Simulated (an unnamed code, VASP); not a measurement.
# CrAgSe2 in two plane-wave programs, part 2 of 2

Wanted: the spread between two codes on one cell, functional and k mesh.  The cell comes out of the VASP series on this material, whose earlier steps may have relaxed, scaled or displaced it; both programs get it as it stands.

VASP 6.6.1 and the unnamed code.

So far: The structure; VASP: relaxation of cell and atoms, PBEsol, DFT+U.

## 3. The unnamed code: relaxation of cell and atoms, PBEsol, DFT+U

Level of this step: the unnamed code beside VASP: Kohn-Sham DFT, plane waves, PBEsol, DFT+U (unnamed code).

The unnamed code runs on its default PAW (the set named soft_2) files.

The same cell, functional, mesh and smearing now go to the unnamed code, which takes its cutoff from its data sets.

Input file input.yaml:

```yaml
crystal:
  lattice:
    - [1.8686233031, 1.0788501671, 6.9279375746]
    - [-1.8686233031, 1.0788501671, 6.9279375746]
    - [0.0, -2.1577003342, 6.9279375746]
  atoms:
    - { symbol: Ag, position: [0.8553566277, 0.8553566277, 0.8553566277] }
    - { symbol: Se, position: [0.2687195673, 0.2687195673, 0.2687195673] }
    - { symbol: Se, position: [0.7346673819, 0.7346673819, 0.7346673819] }
    - { symbol: Cr, position: [0.004256423, 0.004256423, 0.004256423], spin: 3.0 }
hamiltonian:
  xc: pbesol
  pseudopotentials: { kind: paw }
  hubbard:
    sites:
      - { species: Ag, l: d, u_eff: 5.0 }
      - { species: Cr, l: d, u_eff: 3.7 }
magnetization:
  spin_polarized: true
kpoints:
  mp_grid: { grid: [10, 10, 10] }
scf:
  occupations: { method: gaussian, width: 0.03 }
relax:
  f_tol: 0.01
  max_steps: 60
  cell: { stress_tol: 0.05 }
output:
  forces: true
  stress: true
```

Started as:

```bash
$ dft run input.yaml --threads 4 --pin off --max-ram 9216MiB --backend cpu --events-out ev --progress --plain --runs-dir out
```

Numbers of over 12 decimals in the logs are rounded to 6 here.

Output:

```text
basis.fft_grid_basis auto: the FFT boxes are laid along the combinations [[1, 0, -1], [0, 1, -1], [0, 0, 1]] of the cell's own vectors, 3.737, 3.737 and 7.256 Å long. The dense box has 25×25×50 points. Along the cell's own vectors, as sized, it would have 50×50×50, 4.00 times as many. Of the 6 symmetry operations that the crystal satisfies within crystal.symmetry.tolerance (time reversal apart; of a slab, those that  [...]
Ag: projections on atomic orbitals take those of the free atom [Ar 3d10] 4s2 4p6 4d10 5s1, of charge +0.00 (hamiltonian.pseudopotentials.projection_atoms); the dataset's partial waves leave at most 1.2e-5 of an orbital's norm unspanned inside its sphere
Se: projections on atomic orbitals take those of the free atom [Ar] 3d10 4s2 4p4, of charge +0.00 (hamiltonian.pseudopotentials.projection_atoms); the dataset's partial waves leave at most 2.3e-6 of an orbital's norm unspanned inside its sphere
Cr: projections on atomic orbitals take those of the free atom [Ne] 3s2 3p6 3d5 4s1, of charge +0.00 (hamiltonian.pseudopotentials.projection_atoms); the dataset's partial waves leave at most 7.0e-7 of an orbital's norm unspanned inside its sphere
Engine: dft, aarch64-unknown-linux-gnu
Pseudopotentials: kind: paw
Pseudopotential: Ag, paw, valence charge 19, recommended cutoff 420 eV (normal), Ag.paw
Pseudopotential: Se, paw, valence charge 16, recommended cutoff 420 eV (normal), Se.paw
Pseudopotential: Cr, paw, valence charge 14, recommended cutoff 420 eV (normal), Cr.paw
Functional definition: PBEsol
  exchange = pbesol_x
  correlation = pbesol_c
Crystal: 4 atoms, lattice volume = 83.799 Å³
Basis set: ecut = 420 eV, 1655 PW (Γ), FFT grids on a1−a3, a2−a3, a3, exchange–correlation on 50×50×100 points (8 copies of the dense FFT grid, shifted against one another)
Bands: 41, of which v1, the nominal top of the filled ones, is band 33 counted from 1 (32 counted from 0)
Symmetry: 6 space group operations
Space group: R3m (ITA 160), of the structure as read, at distance tolerance 4.4e-5 Å
Magnetic group: BNS 160.65 (UNI 1295), of the structure as read, at distance tolerance 4.4e-5 Å
k-points: 116 of 1000 (time reversal used)
Non-local potential: Ag, projectors of the file, l = 0: 3, l = 1: 2, l = 2: 2, l = 3: 1
Non-local potential: Se, projectors of the file, l = 0: 2, l = 1: 2, l = 2: 3, l = 3: 1
Non-local potential: Cr, projectors of the file, l = 0: 3, l = 1: 2, l = 2: 3, l = 3: 1
PAW form: soft (Blöchl's): semilocal exchange-correlation on the pseudo side does not see the compensation charge
PAW frozen core: Ag, regenerated for the run's functional, and the local potential with it (the file was generated under x = pbe(κ = 0.804, μ = 0.219515), c = pbe(β = 0.066725))
PAW frozen core: Se, regenerated for the run's functional, and the local potential with it (the file was generated under x = pbe(κ = 0.804, μ = 0.219515), c = pbe(β = 0.066725))
PAW frozen core: Cr, regenerated for the run's functional, and the local potential with it (the file was generated under x = pbe(κ = 0.804, μ = 0.219515), c = pbe(β = 0.066725))
PAW one-centre angular grid: Ag, 590 points (default); XC on 64 Gauss nodes
PAW one-centre angular grid: Se, 590 points (default); XC on 64 Gauss nodes
PAW one-centre angular grid: Cr, 590 points (default); XC on 64 Gauss nodes
Initial density: superposition of atomic densities (chi_scale 0.1, normalization cell, long waves kept (reshape's long-wave potential 0.11 eV rms))
Starting moments: Σ|m| = 3 μB on 1 of 4 sites
Initial wavefunctions: pseudopotential atomic-orbital guess
Functional: x = pbesol(κ = 0.804, μ = 0.123457), c = pbesol(β = 0.046)
SCF iter   1: F=—  HF=-21718.872366 eV  |F-HF|=—  |Δ(HF+E_count)|=         —  Δρ=6.70e-2 (↑6.70e-2 ↓2.28e-2)  dr2=7.10e0  dr2_m=1.24e0  M=3.123 μB ∫|m|=4.270 μB  β_m=1.00  ethr=3.10e-3  ⟨swp⟩=5.5  Hψ=32307  notcnv=0
preconditioner: auto → Kerker (q_TF=auto, 2.615 Å⁻¹)  [metal: Δε(μ)=0.007 eV  Ē_g=9.432 eV  σ=0.030 eV  W_gap=0.12  n_scr=28 (ndim 8)  ℏωp=21.8 eV  f_vac=0.052  D(μ)=1.50/eV (n_scr^D=2)]
spin=Collinear: Kerker preconditioning applied to the charge; magnetization (m = ρ↑ − ρ↓) channel mixes plain (no charge-response kernel on spin).
SCF iter   2: F=—  HF=-21718.574239 eV  |F-HF|=—  |Δ(HF+E_count)|=   2.98e-1  Δρ=1.50e-2 (↑1.50e-2 ↓1.18e-2)  dr2=1.77e0  dr2_m=1.21e-2  M=3.000 μB ∫|m|=4.357 μB  β_m=1.00  ethr=3.10e-3  ⟨swp⟩=2.1  Hψ=13322  notcnv=0  defer=619
SCF iter   3: F=—  HF=-21718.634323 eV  |F-HF|=—  |Δ(HF+E_count)|=   6.01e-2  Δρ=1.07e-2 (↑1.07e-2 ↓8.88e-3)  dr2=9.49e-1  dr2_m=2.34e-3  M=3.000 μB ∫|m|=4.368 μB  β_m=1.00  ethr=2.72e-3  ⟨swp⟩=2.0  Hψ=10240  notcnv=0  defer=619
SCF iter   4: F=—  HF=-21718.565147 eV  |F-HF|=—  |Δ(HF+E_count)|=   6.92e-2  Δρ=3.30e-3 (↑3.30e-3 ↓3.14e-3)  dr2=8.32e-2  dr2_m=1.14e-3  M=3.000 μB ∫|m|=4.369 μB  β_m=1.00  ethr=1.46e-3  ⟨swp⟩=2.2  Hψ=12954  notcnv=0  defer=626
SCF iter   5: F=—  HF=-21718.616592 eV  |F-HF|=—  |Δ(HF+E_count)|=   5.14e-2  Δρ=3.42e-3 (↑3.42e-3 ↓2.63e-3)  dr2=5.70e-2  dr2_m=5.73e-4  M=3.000 μB ∫|m|=4.339 μB  β_m=0.30  ethr=1.28e-4  ⟨swp⟩=2.1  Hψ=11812  notcnv=0  defer=613
[...]
SCF iter   3: F=—  HF=-21718.657937 eV  |F-HF|=—  |Δ(HF+E_count)|=   1.08e-1  Δρ=1.07e-2 (↑1.07e-2 ↓8.78e-3)  dr2=9.29e-1  dr2_m=2.71e-3  M=3.000 μB ∫|m|=4.433 μB  β_m=1.00  ethr=2.53e-3  ⟨swp⟩=2.0  Hψ=10280  notcnv=0  defer=598
[...]
SCF iter  13: F=—  HF=-21718.690330 eV  |F-HF|=—  |Δ(HF+E_count)|=   7.54e-4  Δρ=6.05e-4 (↑6.05e-4 ↓5.30e-4)  dr2=1.41e-5  dr2_m=2.50e-4  M=3.000 μB ∫|m|=4.298 μB  β_m=0.30  ethr=5.92e-8  ⟨swp⟩=2.0  Hψ=16571  notcnv=0  defer=609
SCF iter  14: F=—  HF=-21718.690818 eV  |F-HF|=—  |Δ(HF+E_count)|=   4.87e-4  Δρ=5.59e-4 (↑3.14e-4 ↓5.59e-4)  dr2=8.69e-5  dr2_m=1.45e-4  M=3.000 μB ∫|m|=4.294 μB  β_m=0.30  ethr=2.17e-8  ⟨swp⟩=2.2  Hψ=16275  notcnv=0  defer=609
SCF iter  15: F=—  HF=-21718.691119 eV  |F-HF|=—  |Δ(HF+E_count)|=   3.02e-4  Δρ=5.99e-4 (↑5.99e-4 ↓4.04e-4)  dr2=4.57e-5  dr2_m=1.96e-4  M=3.000 μB ∫|m|=4.284 μB  β_m=0.30  ethr=2.17e-8  ⟨swp⟩=2.0  Hψ=15930  notcnv=0  defer=609
Mixer restart at iter 15: flushing history
spin-set hold released at iteration 15 (site moments' squared step at or under half its running peak, from the soft ceiling on): the magnetisation degrees of freedom join the quasi-Newton model from the next iteration; the mixer history was flushed
SCF iter  16: F=—  HF=-21718.691359 eV  |F-HF|=—  |Δ(HF+E_count)|=   2.40e-4  Δρ=5.67e-4 (↑5.67e-4 ↓3.45e-4)  dr2=6.70e-5  dr2_m=1.62e-4  M=3.000 μB ∫|m|=4.278 μB  β_m=0.36  ethr=2.17e-8  ⟨swp⟩=2.0  Hψ=12957  notcnv=0  defer=609
SCF iter  17: F=—  HF=-21718.691811 eV  |F-HF|=—  |Δ(HF+E_count)|=   4.53e-4  Δρ=2.10e-4 (↑1.88e-4 ↓2.10e-4)  dr2=6.45e-6  dr2_m=2.85e-5  M=3.000 μB ∫|m|=4.261 μB  β_m=0.58  ethr=2.17e-8  ⟨swp⟩=2.8  Hψ=17177  notcnv=0  defer=609
SCF iter  18: F=—  HF=-21718.691899 eV  |F-HF|=—  |Δ(HF+E_count)|=   8.80e-5  Δρ=1.35e-4 (↑1.35e-4 ↓6.43e-5)  dr2=1.34e-5  dr2_m=7.34e-6  M=3.000 μB ∫|m|=4.248 μB  β_m=0.65  ethr=9.93e-9  ⟨swp⟩=2.3  Hψ=16420  notcnv=0  defer=609
SCF iter  19: F=—  HF=-21718.691907 eV  |F-HF|=—  |Δ(HF+E_count)|=   7.98e-6  Δρ=4.09e-5 (↑4.09e-5 ↓3.40e-5)  dr2=5.06e-6  dr2_m=4.76e-8  M=3.000 μB ∫|m|=4.245 μB  β_m=0.82  ethr=9.93e-9  ⟨swp⟩=2.0  Hψ=16232  notcnv=0  defer=609
SCF iter  20: F=—  HF=-21718.691907 eV  |F-HF|=—  |Δ(HF+E_count)|=   1.03e-7  Δρ=1.57e-5 (↑1.57e-5 ↓1.19e-5)  dr2=7.93e-7  dr2_m=6.63e-9  M=3.000 μB ∫|m|=4.245 μB  β_m=0.89  ethr=7.79e-9  ⟨swp⟩=1.5  Hψ=9563  notcnv=0  defer=609
iter 21 met the thresholds in force, and the SCF goes on: an eigenvalue changes by 1.15 meV, over its tolerance of 0.50 meV (output.eigenvalues, Limitations)
SCF iter  21: F=-21718.691907 eV  HF=-21718.691907 eV  |F-HF|=4.47e-8  |Δ(HF+E_count)|=   9.22e-8  Δρ=4.53e-6 (↑4.53e-6 ↓1.68e-6)  dr2=6.30e-8  dr2_m=2.48e-9  M=3.000 μB ∫|m|=4.245 μB  β_m=0.94  ethr=1.54e-10  ⟨swp⟩=1.0  Hψ=20352  notcnv=0
SCF iter  22: F=-21718.691907 eV  HF=-21718.691907 eV  |F-HF|=1.28e-8  |Δ(HF+E_count)|=   3.42e-9  Δρ=1.29e-6 (↑1.29e-6 ↓8.48e-7)  dr2=1.65e-8  dr2_m=1.49e-10  M=3.000 μB ∫|m|=4.245 μB  ethr=9.69e-11  ⟨swp⟩=1.0  Hψ=22883  notcnv=0
SCF 1 converged in 22 iterations: F = -21718.691907 eV  dr2 = 1.65e-8
a single-point calculation of the run's input, under the relaxation's own `scf.mixing.negative_modes` where the relaxation goes by `scf.lower_state_search: light` itself or types `scf.max_iter`, was made at the relaxed geometry, from the atoms, in 22 SCF iterations in all. It converged +0.0 meV from the relaxation's final energy, with moments (-0.03, -0.18, -0.23, 3.21 Bohr magnetons, atom by atom), which does not count as lower, and the relaxation's result stands. No further magnetic order was relaxed to its end, and one can end lower (see `relax.adjacent_minimum`).
SCF converged after 8 iterations
Magnetization: 3.0000 μB (34.0000 up, 31.0000 down)
Absolute magnetization: 4.2174 μB (∫|ρ↑−ρ↓|, with the PAW one-centre terms)
Spin contamination: 0.3270 ħ² per cell (⟨S²⟩ above its minimum at these occupations)
Per-site moments (μB) at R_I (Å): [(-0.025237, 1.046085), (-0.179336, 1.068653), (-0.230615, 1.044646), (3.208974, 1.044646)]
Free energy (F): -21718.691907 eV
Harris-Foulkes:  -21718.691907 eV  (|F-HF|=0.00e0)
Internal energy: -21718.691837 eV  (E = F + TS)
E sigma→0 (E₀):  -21718.691872 eV
Entropy (-TS):   -0.000070 eV (-0.018 meV/atom)
Fermi energy:    10.233666 eV
--- Per-component energies (eV) ---
  E_band       = -1338.809576
  E_kinetic    = 1107.733639
  E_local      = -9384.691749  (includes V_loc(G=0)·N_el)
  E_nonlocal   = -1015.587014
  E_hartree    = 4405.229188
  E_xc         = -526.629782
  E_vxc        = -605.001210  (∫ρ·V_xc dr)
  E_hubbard    = 2.041662  (on-site DFT+U / exact-exchange correction)
  E_vhub       = -29.488664  (the Hubbard potential's part of the band-sum identity)
  E_paw        = -8743.197500  (= ΣΔE_a)
  E_vpaw       = -222.232558  (= ΣTr[D̂ρ^β])
  E_aug_tail   = -0.000588  (compensation charges beyond the density's cutoff)
  E_ewald      = -7566.089332
  E_core_change = 2.499639  (= ΣΔE_core)
  E_smearing   = -0.000070  (= −TS)
  E_closure    = -0.000000  (closes the sum)
  Σ components = -21718.691907   (vs F -21718.691907, Δ=0.00e0)
--- Forces (eV/Å), atoms counted from 1 ---
  atom   1  Ag     0.00000000    -0.00000000     0.00293443
  atom   2  Se    -0.00000000     0.00000000     0.00179867
  atom   3  Se     0.00000000     0.00000000    -0.00431632
  atom   4  Cr     0.00000000    -0.00000000    -0.00041667
  max |Σ_I F_I| component: 1.01e-7 eV/Å
--- Stress (GPa, compression-positive) ---
       -0.007939       0.000000       0.000000
        0.000000      -0.007939       0.000000
        0.000000       0.000000       0.023180
  P = ⅓ Tr σ = 0.0024 GPa (0.024 kbar)
--- Relaxed structure (4 steps of the walk, 4 accepted, 1 SCFs on fresh bases) ---
  F+E_penalty+E_count = -21718.69190718 eV   max|allowed force component| = 4.316e-3 eV/Å   (the final SCF, on the basis selected at the relaxed cell)
  cell:  # Å, volume = 85.1532 Å³
    - [1.879534, 1.085149, 6.958411]
    - [-1.879534, 1.085149, 6.958411]
    - [0, -2.170299, 6.958411]
  atoms:
    - { symbol: Ag, position: [0.855063, 0.855063, 0.855063] }
    - { symbol: Se, position: [0.269960, 0.269960, 0.269960] }
    - { symbol: Se, position: [0.733581, 0.733581, 0.733581] }
    - { symbol: Cr, position: [0.00439625, 0.00439625, 0.00439625] }
```

Run time: 2.8 min. Hardware: 4 threads of Arm Neoverse V1, shared host; peak memory 1.2 GiB.

## 4. Side by side

Known differences besides the PAW data sets themselves: U acts on the PAW sphere in VASP and on atomic orbitals in the unnamed code, so only states and trends compare; both relaxations stop at a tolerance, which leaves soft axes loose, and VASP keeps its plane-wave basis; the data sets hold 65 valence electrons in the unnamed code (default PAW (the set named soft_2) files) and 35 in VASP; the cutoff is 420 eV in the unnamed code and 450 eV in VASP; the unnamed code makes its cores anew for this functional, VASP keeps those of its PBE data sets; the unnamed code adds a Pulay correction to the stress that steers its cell, VASP none; site moments are counted in spheres of each program's own size. Total energies have different zeros and are not compared.

The two programs side by side:

```
                                         quantity  unnamed  VASP  difference
                                      volume (Å³)   85.15  83.83     +1.58 %
edge a after relaxation, in the typed setting (Å)   7.289  7.253     +0.50 %
                                total moment (μB)    3.00   3.00        0.00
                               moment on Cr4 (μB)    3.21   3.29       -0.08
                               moment on Se3 (μB)   -0.23  -0.19       -0.04
                               moment on Se2 (μB)   -0.18  -0.14       -0.04
```

The walks stopped with 0.00 GPa left in the unnamed code and 0.01 GPa in VASP; each walk ends within a tolerance, so the volume difference is uncertain by about these residues over the bulk modulus, most in soft cells.

## 5. Summary of results

* difference in moment on Cr4 (relaxation of cell and atoms, PBEsol, DFT+U): -0.083 μB
* difference in volume (relaxation of cell and atoms, PBEsol, DFT+U): +1.6 %

The difference in moment on Cr4 is -0.083 μB (relaxation of cell and atoms, PBEsol, DFT+U). Among the rows given in per cent, the largest difference of the relaxation of cell and atoms, PBEsol, DFT+U pair is in volume, +1.6 %. How closely two codes agree says nothing of how well the functional describes the real material.

[Lines on the potential files, build, host, timing and source positions are cut from VASP's logs without a mark.]

[Logs are printed without paths, hosts, clocks, repeated set-up lines and the standing remarks that a program may print on its own settings, such as how far it seeks lower states.]

[Hosts, paths, dates, database ids (printed as entryN), source tags and the programs' standing remarks are cut or masked in the printed files.]
